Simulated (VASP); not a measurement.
# Sc3TlB (Pm-3m) in VASP: notebook

Sc3TlB is run at these levels: PBEsol; tasks: single point.

Program: VASP 6.6.1. These are calculated values, not measurements. Logs are shortened: lines on timing, memory, paths and dates and some standing lists are left out, and cuts for length are marked.

### 1 The cell of the first run

The structure is cubic, space group Pm-3m (No. 221). The conventional cell has a = 4.723 Å, b = 4.723 Å, c = 4.723 Å, α = 90.00°, β = 90.00°, γ = 90.00°. Within 3.1 Å of Sc (site symmetry 4/mmm) lie 2 B at 2.36 Å. Tl (site symmetry m-3m) has 12 Sc at 3.34 Å and 8 B at 4.09 Å within 4.4 Å. Within 3.1 Å of B (site symmetry m-3m) lie 6 Sc at 2.36 Å.

### 2 Single point, PBEsol (volume scaled by 1.06)

Contents of INCAR:

```
PREC     = Accurate       # precision mode
ENCUT    = 520            # plane-wave cutoff, eV
EDIFF    = 1E-7           # SCF threshold, eV
ISMEAR   = 0              # smearing method
SIGMA    = 0.1            # smearing width, eV
LREAL    = False          # projectors in reciprocal space
LASPH    = True           # aspherical terms in the spheres
NELM     = 100            # most SCF steps
ALGO     = Fast           # electronic algorithm
ISIF     = 2              # what is computed and relaxed
LWAVE    = False          # write WAVECAR
LCHARG   = False          # write CHGCAR
GGA      = PS             # functional
NBANDS   = 32             # bands
```

Contents of KPOINTS:

```
Automatic mesh
0
Gamma
  8 8 8
```

Contents of POSCAR:

```
Sc3TlB
1.0
    4.7229135731      0.0000000000      0.0000000000
    0.0000000000      4.7229135731      0.0000000000
    0.0000000000      0.0000000000      4.7229135731
Sc Tl B
3 1 1
Direct
    0.0000000000      0.5000000000      0.5000000000
    0.5000000000      0.0000000000      0.5000000000
    0.5000000000      0.5000000000      0.0000000000
    0.0000000000      0.0000000000      0.0000000000
    0.5000000000      0.5000000000      0.5000000000
```

Potentials or basis: VASP PAW PBE potentials, release 64 (Sc_sv, Tl_d, B).

Command:

```bash
$ cat potpaw_PBE.64/Sc_sv/POTCAR potpaw_PBE.64/Tl_d/POTCAR potpaw_PBE.64/B/POTCAR > POTCAR
$ mpirun -np 1 vasp_std > vasp.out
```

OUTCAR:

```text
PREC = Accurate
   ENCUT = 520
   EDIFF = 1E-7
   ISMEAR = 0
   LREAL = False
   LASPH = True
   NELM = 100
   ISIF = 2
   GGA = PS

 ion  position               nearest neighbor table
   1  0.000  0.500  0.500-   5 2.36   5 2.36   4 3.34   2 3.34   3 3.34   4 3.34   2 3.34   4 3.34
                             4 3.34   2 3.34   3 3.34   3 3.34   3 3.34   2 3.34
   2  0.500  0.000  0.500-   5 2.36   5 2.36   4 3.34   1 3.34   3 3.34   4 3.34   1 3.34   3 3.34
                             3 3.34   3 3.34   1 3.34   4 3.34   4 3.34   1 3.34
   3  0.500  0.500  0.000-   5 2.36   5 2.36   4 3.34   1 3.34   1 3.34   2 3.34   2 3.34   2 3.34
                             4 3.34   2 3.34   1 3.34   4 3.34   1 3.34   4 3.34
   4  0.000  0.000  0.000-   1 3.34   2 3.34   3 3.34   1 3.34   2 3.34   1 3.34   3 3.34   1 3.34
                             2 3.34   3 3.34   2 3.34   3 3.34
   5  0.500  0.500  0.500-   1 2.36   2 2.36   3 2.36   3 2.36   2 2.36   1 2.36

  LATTYP: Found a simple cubic cell.
 ALAT       =     4.7229135731

  Lattice vectors:

 A1 = (   4.7229135731,   0.0000000000,   0.0000000000)
 A2 = (   0.0000000000,   4.7229135731,   0.0000000000)
 A3 = (   0.0000000000,   0.0000000000,   4.7229135731)

Analysis of symmetry for initial positions (statically):
=====================================================================
 Subroutine PRICEL returns:
 Original cell was already a primitive cell.

 Routine SETGRP: Setting up the symmetry group for a
 simple cubic supercell.

 Subroutine GETGRP returns: Found 48 space group operations
 (whereof 48 operations were pure point group operations)
 out of a pool of 48 trial point group operations.

The static configuration has the point symmetry O_h .

Analysis of symmetry for dynamics (positions and initial velocities):
=====================================================================
 Subroutine PRICEL returns:
 Original cell was already a primitive cell.

 Routine SETGRP: Setting up the symmetry group for a
 simple cubic supercell.

 Subroutine GETGRP returns: Found 48 space group operations
 (whereof 48 operations were pure point group operations)
 out of a pool of 48 trial point group operations.

The dynamic configuration has the point symmetry O_h .

 Subroutine INISYM returns: Found 48 space group operations
 (whereof 48 operations are pure point group operations),
 and found     1 'primitive' translations

----------------------------------------------------------------------------------------

                                     Primitive cell

  volume of cell :     105.3489

  direct lattice vectors                    reciprocal lattice vectors
     4.722913573  0.000000000  0.000000000     0.211733707  0.000000000  0.000000000
     0.000000000  4.722913573  0.000000000     0.000000000  0.211733707  0.000000000
     0.000000000  0.000000000  4.722913573     0.000000000  0.000000000  0.211733707

  length of vectors
     4.722913573  4.722913573  4.722913573     0.211733707  0.211733707  0.211733707

  position of ions in fractional coordinates (direct lattice)
     0.000000000  0.500000000  0.500000000
     0.500000000  0.000000000  0.500000000
     0.500000000  0.500000000  0.000000000
     0.000000000  0.000000000  0.000000000
     0.500000000  0.500000000  0.500000000

  ion indices of the primitive-cell ions
   primitive index   ion index
                 1           1
                 2           2
                 3           3
                 4           4
                 5           5

----------------------------------------------------------------------------------------

 KPOINTS: Automatic mesh

Automatic generation of k-mesh.
 Grid dimensions read from file:
 generate k-points for:    8    8    8

 Generating k-lattice:

  Cartesian coordinates                     Fractional coordinates (reciprocal lattice)
     0.026466713  0.000000000  0.000000000     0.125000000  0.000000000  0.000000000
     0.000000000  0.026466713  0.000000000     0.000000000  0.125000000  0.000000000
     0.000000000  0.000000000  0.026466713     0.000000000  0.000000000  0.125000000

  Length of vectors
     0.026466713  0.026466713  0.026466713

  Shift w.r.t. Gamma in fractional coordinates (k-lattice)
     0.000000000  0.000000000  0.000000000

 Subroutine IBZKPT returns following result:
 ===========================================

 Found     35 irreducible k-points:

 Following reciprocal coordinates:
            Coordinates               Weight
  0.000000  0.000000  0.000000      1.000000
  0.125000  0.000000  0.000000      6.000000
  0.250000  0.000000  0.000000      6.000000
  0.375000  0.000000  0.000000      6.000000
  0.500000  0.000000  0.000000      3.000000
  0.125000  0.125000  0.000000     12.000000
[... 16 lines left out ...]
  0.375000  0.375000  0.125000     24.000000
  0.500000  0.375000  0.125000     24.000000
 [... further k-points ...]
   k-points           NKPTS =     35   k-points in BZ     NKDIM =     35   number of bands    NBANDS=     32
   number of dos      NEDOS =    301   number of ions     NIONS =      5
   total plane-waves  NPLWV =  46656
   dimension x,y,z NGX =    36 NGY =   36 NGZ =   36
   dimension x,y,z NGXF=    72 NGYF=   72 NGZF=   72
   ions per type =               3   1   1
   NGX,Y,Z   is equivalent  to a cutoff of  12.67, 12.67, 12.67 a.u.
   NGXF,Y,Z  is equivalent  to a cutoff of  25.34, 25.34, 25.34 a.u.
 SYSTEM =  unknown system
   PREC   = accura    normal or accurate (medium, high low for compatibility)
   ISTART =      0    job   : 0-new  1-cont  2-samecut
   ICHARG =      2    charge: 1-file 2-atom 10-const
   ISPIN  =      1    spin polarized calculation?
   LNONCOLLINEAR =      F non collinear calculations
   LSORBIT =      F    spin-orbit coupling
   LASPH  =      T    aspherical Exc in radial PAW
   ENCUT  =  520.0 eV  38.22 Ry    6.18 a.u.   8.78  8.78  8.78*2*pi/ulx,y,z
   NELM   =    100;   NELMIN=  2; NELMDL= -5     # of ELM steps
   EDIFF  = 0.1E-06   stopping-criterion for ELM
   LREAL  =      F    real-space projection
   EDIFFG = 0.1E-05   stopping-criterion for IOM
   NSW    =      0    number of steps for IOM
   IBRION =     -1    ionic relax: 0-MD 1-quasi-New 2-CG
   NFREE  =      0    steps in history (QN), initial steepest desc. (CG)
   ISIF   =      2    stress and relaxation
   ISYM   =      2    0-nonsym 1-usesym 2-fastsym
   POTIM  = 0.5000    time-step for ionic-motion
   TEBEG  =    0.0;   TEEND  =   0.0 temperature during run
   PSTRESS=    0.0 pullay stress
   NELECT =      49.0000    total number of electrons
   NUPDOWN=      -1.0000    fix difference up-down
   EMIN   =  10.00;   EMAX   =-10.00  energy-range for DOS
   EFERMI =   0.00;   METHOD = LEGACY
   ISMEAR =     0;   SIGMA  =   0.10  broadening in eV -4-tet -1-fermi 0-gaus
   EFERMI_NEDOS =   21; number of points for ismear=-14 and -15
   IALGO  =     68    algorithm
   IMIX   =      4    mixing-type and parameters
     AMIX     =   0.40;   BMIX     =  1.00
     AMIX_MAG =   1.60;   BMIX_MAG =  1.00
  volume/ion in A,a.u.               =      21.07       142.19
  Fermi-wavevector in a.u.,A,eV,Ry     =   1.268421  2.396969 21.890313  1.608893
  Thomas-Fermi vector in A             =   2.401517
   LORBIT       =      0    0 simple, 1 ext, 2 COOP (PROOUT), +10 PAW based schemes
   GGA     = PS    functional components
   LHFCALC =     F    Hartree Fock is set to
   AEXX    =    0.0000 exact exchange contribution
   IVDW    =     0    specifies the selected vdW correction
   LEPSILON=     F    determine dielectric tensor
   LRPA    =     F    only Hartree local field effects (RPA)
 non-spin polarized calculation
 RMM-DIIS sequential band-by-band and
 Gauss-broadening in eV      SIGMA  =   0.10
  energy-cutoff  :      520.00
  volume of cell :      105.35
 maximum number of plane-waves:      2897
 NGX is ok and might be reduce to    36
   NGX = 17   NGY = 17   NGZ = 17

 number of electron      48.9999996 magnetization

 Free energy of the ion-electron system (eV)
  ---------------------------------------------------
  ext. energy  EPLUGINS =         0.00000000
  ---------------------------------------------------
  free energy    TOTEN  =       -31.34537700 eV

  energy without entropy =      -31.32074738  energy(sigma->0) =      -31.33306219

 E-fermi :   4.2211     XC(G=0): -10.3756

 val. band max:        4.2179683468   @ k =   0.5000   0.1250   0.1250
 cond. band min:       4.2303902958   @ k =   0.2500   0.2500   0.1250
 fundamental gap:      0.0124219490
 Fermi energy:         4.2211242046

 k-point     1 :       0.0000    0.0000    0.0000
  band No.  band energies     occupation
      1     -44.7167      2.00000
      2     -44.6694      2.00000
      3     -44.6694      2.00000
      4     -23.5488      2.00000
      5     -23.5488      2.00000
      6     -23.5488      2.00000
[... 24 lines left out ...]
     31       7.5712      0.00000
     32       7.5712      0.00000

 k-point     2 :       0.1250    0.0000    0.0000
  band No.  band energies     occupation
      1     -44.7151      2.00000
      2     -44.6710      2.00000
      3     -44.6694      2.00000
      4     -23.5448      2.00000
      5     -23.5448      2.00000
      6     -23.5438      2.00000
[... 24 lines left out ...]
     31       7.5786      0.00000
     32       7.6982      0.00000

 k-point     3 :       0.2500    0.0000    0.0000
  band No.  band energies     occupation
      1     -44.7107      2.00000
      2     -44.6754      2.00000
      3     -44.6693      2.00000
      4     -23.5338      2.00000
      5     -23.5338      2.00000
      6     -23.5310      2.00000
[... 24 lines left out ...]
     31       6.7744      0.00000
     32       7.6412      0.00000

 k-point     4 :       0.3750    0.0000    0.0000
  band No.  band energies     occupation
      1     -44.7046      2.00000
      2     -44.6814      2.00000
      3     -44.6693      2.00000
      4     -23.5199      2.00000
      5     -23.5199      2.00000
      6     -23.5166      2.00000
[... 654 lines left out ...]
     31       7.1144      0.00000
     32       7.2060      0.00000

 k-point    23 :       0.3750    0.3750    0.1250
  band No.  band energies     occupation
      1     -44.6942      2.00000
      2     -44.6828      2.00000
      3     -44.6782      2.00000
      4     -23.5705      2.00000
      5     -23.5282      2.00000
      6     -23.5209      2.00000
[... 24 lines left out ...]
     31       6.7306      0.00000
     32       7.4108      0.00000

 k-point    24 :       0.5000    0.3750    0.1250
  band No.  band energies     occupation
      1     -44.6906      2.00000
      2     -44.6851      2.00000
      3     -44.6795      2.00000
      4     -23.5756      2.00000
      5     -23.5250      2.00000
      6     -23.5235      2.00000
[... 24 lines left out ...]
     31       6.7136      0.00000
     32       7.5726      0.00000

 [... further k-points ...]
[... 5 lines left out ...]
  --------------------------------------------------------------------------------------
  -------------------------------------------------------------------------------------
  Total       -2.7544449     -2.7544449     -2.7544449      0.0000000      0.0000000      0.0000000
  in kB      -41.8904159    -41.8904159    -41.8904159      0.0000000      0.0000000      0.0000000
  external PRESSURE =     -41.8904159 kB  Pullay stress =       0.0000000 kB

 VOLUME and BASIS-vectors are now :
 -----------------------------------------------------------------------------
  energy-cutoff  :      520.00
  volume of cell :      105.35
      direct lattice vectors                 reciprocal lattice vectors
     4.722913573  0.000000000  0.000000000     0.211733707  0.000000000  0.000000000
     0.000000000  4.722913573  0.000000000     0.000000000  0.211733707  0.000000000
     0.000000000  0.000000000  4.722913573     0.000000000  0.000000000  0.211733707

 POSITION                                       TOTAL-FORCE (eV/Angst)
 -----------------------------------------------------------------------------------
      0.00000      2.36146      2.36146         0.000000      0.000000      0.000000
      2.36146      0.00000      2.36146         0.000000      0.000000      0.000000
      2.36146      2.36146      0.00000         0.000000      0.000000      0.000000
      0.00000      0.00000      0.00000         0.000000      0.000000      0.000000
      2.36146      2.36146      2.36146         0.000000      0.000000      0.000000
 -----------------------------------------------------------------------------------
    total drift:                                0.000000      0.000000      0.000000

  FREE ENERGIE OF THE ION-ELECTRON SYSTEM (eV)
  ---------------------------------------------------
  free  energy   TOTEN  =       -31.3453769950 eV

  energy  without entropy=      -31.3207473761  energy(sigma->0) =      -31.33306219
```

It used 140 s of CPU time on 1 thread of Intel Xeon 6975P-C, with other jobs on the host.

What came out:

```yaml
Free_energy: -31.3454 eV
Pressure: -4.2 GPa
```

Caveat: the PAW data sets were made with another functional, which shifts forces and pressure a little; spin-orbit coupling is left out, which moves the levels of the heavy elements.

### 3 Single point, PBEsol (volume scaled by 0.94)

Contents of INCAR:

```
ALGO = Normal ; EDIFF = 1E-6
ENCUT = 520 ; GGA = PS
ISIF = 2 ; ISMEAR = 0
LASPH = T ; LCHARG = T
LELF = T ; LREAL = F
LVHAR = T ; LWAVE = F
NBANDS = 32 ; NELM = 60
PREC = Accurate ; SIGMA = 0.1
```

Contents of KPOINTS:

```
k-points
0
Gamma
  8 8 8
```

Edit POSCAR of step 2 so:

```diff
@@ -2,5 +2,5 @@
 1.0
-    4.7229135731      0.0000000000      0.0000000000
-    0.0000000000      4.7229135731      0.0000000000
-    0.0000000000      0.0000000000      4.7229135731
+    4.5375072058      0.0000000000      0.0000000000
+    0.0000000000      4.5375072058      0.0000000000
+    0.0000000000      0.0000000000      4.5375072058
 Sc Tl B
```

Potentials or basis: VASP PAW PBE potentials, release 64 (Sc_sv, Tl_d, B).

Command:

```bash
$ cat potpaw_PBE.64/Sc_sv/POTCAR potpaw_PBE.64/Tl_d/POTCAR potpaw_PBE.64/B/POTCAR > POTCAR
$ mpirun -np 1 vasp_std > vasp.out
```

Wall time 2.5 min (1 thread of Intel Xeon 6975P-C, shared host); peak memory 0.26 GiB.

Results (log left out):

```yaml
Free_energy: -31.3111 eV
Pressure: 5.9 GPa
```

Levels at points of the mesh, in eV from the Fermi level:
```tsv
k point	band 22	band 23	band 24	band 25	band 26	band 27	band 28	band 29
(0.00, 0.00, 0.00)	0.00	0.22	0.22	0.41	0.41	0.41	3.14	3.14
(0.50, 0.00, 0.00)	-0.20	-0.20	-0.19	-0.19	0.63	1.30	2.06	2.65
(0.50, 0.50, 0.00)	-0.89	-0.50	-0.50	-0.22	1.80	1.80	2.02	2.02
(0.50, 0.50, 0.50)	-2.60	-0.66	-0.66	-0.66	2.03	2.03	2.03	2.17
```

Caveat: the PAW data sets were made with another functional, which shifts forces and pressure a little; spin-orbit coupling is left out, which moves the levels of the heavy elements.
